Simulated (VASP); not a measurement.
## TiNCl: electronic free energy of the static lattice less the lowest against volume, fitted and tested on a withheld row

System: TiNCl, 2 Ti, 2 N and 2 Cl in the cell, space group Pmmn. From the study “TiNCl with r2SCAN: from relaxation to properties”.

Method: r2SCAN; plane waves and PAW (Ti_sv, N, Cl) (VASP 6.6.1). Settings shared by all rows: PAW datasets (Ti_sv, N, Cl), PAW release PBE 64, 7×6×3 k-mesh, ENCUT 520 eV, ISMEAR 0, SIGMA 0.05 eV. Semilocal functionals usually underestimate gaps. The bonds form layers, and without a dispersion term the spacing between them, and what depends on it, is unreliable. No search among competing phases was made, and a listed structure need not be the one stable at ambient conditions. All values are for a static lattice at zero temperature.

Each row is one run; the cell is scaled evenly and the fractional positions agree within 0.0002.

The table, with one value held back:

```tsv
volume (Å³/atom)	electronic free energy of the static lattice less the lowest (meV/atom)
16.181	28.36
16.525	12.40
16.87	3.16
17.214	0.00
17.558	?
17.902	9.59
18.247	21.31
```

Q: What electronic free energy of the static lattice less the lowest should the row at volume = 17.558 Å³/atom hold? Fit a suitable law to the other rows.

**Law.** Energy against volume follows the Birch–Murnaghan form, which is a polynomial in the Eulerian strain: third order, a cubic in t = (V/17.214)^(−2/3) − 1. In symbols, E = c0 + c1 t + c2 t² + c3 t³, with electronic free energy of the static lattice less the lowest in meV/atom.

**Fit.** Least squares on 6 rows gives c0 = 0.010922, c1 = 23.6993, c2 = 15351.7 and c3 = 1569.88.

```tsv
volume (Å³/atom)	t	computed	fit	computed − fit
16.181	0.04212	28.36	28.361	-0.001
16.525	0.027607	12.40	12.398	0.002
16.87	0.013548	3.16	3.154	0.006
17.214	0	0.00	0.011	-0.011
17.902	-0.025788	9.59	9.582	0.008
18.247	-0.038107	21.31	21.314	-0.004
```

The slope vanishes at t = -7.72e-4, so the minimum lies at V = 17.214 × (1 + t)^(−3/2) = 17.23 Å³/atom. There B = V d²E/dV² = (4/9)(1 + t)² (d²E/dt²) / V = 127 GPa.

Shape and fractional positions are held, so this modulus can lie above that of a cell free to relax.

**Prediction.** At volume = 17.558 Å³/atom, t = -0.013104, so the law predicts 2.333 meV/atom. The computed value is 2.32 meV/atom, 0.013 below the prediction. The row lies between fitted rows, so this is an interpolation. The miss is 2.1 times the rms residual of the fit, 0.006.

Wall times in the study that this comes from, which may hold more runs than are used here (VASP, SCF, r2SCAN, TiNCl, 6 atoms, k-mesh 7×6×3, cutoff 520 eV): 7 runs, 2.2 to 3.8 min each, on 4 MPI ranks of AMD EPYC 7R43 (Zen 3), shared host.

[Lines on the potential files, build, host, timing and source positions are cut from VASP's logs without a mark.]

[Logs are printed without paths, hosts, clocks, repeated set-up lines and the standing remarks that a program may print on its own settings, such as how far it seeks lower states.]

[Hosts, paths, dates, database ids (printed as entryN), source tags and the programs' standing remarks are cut or masked in the printed files.]

[A measured line is paired with the nearest computed mode of its activity, which favours agreement.]

[In band tables of VASP the shares of atoms and orbitals are scaled to a sum of 1 inside the atoms' spheres.]
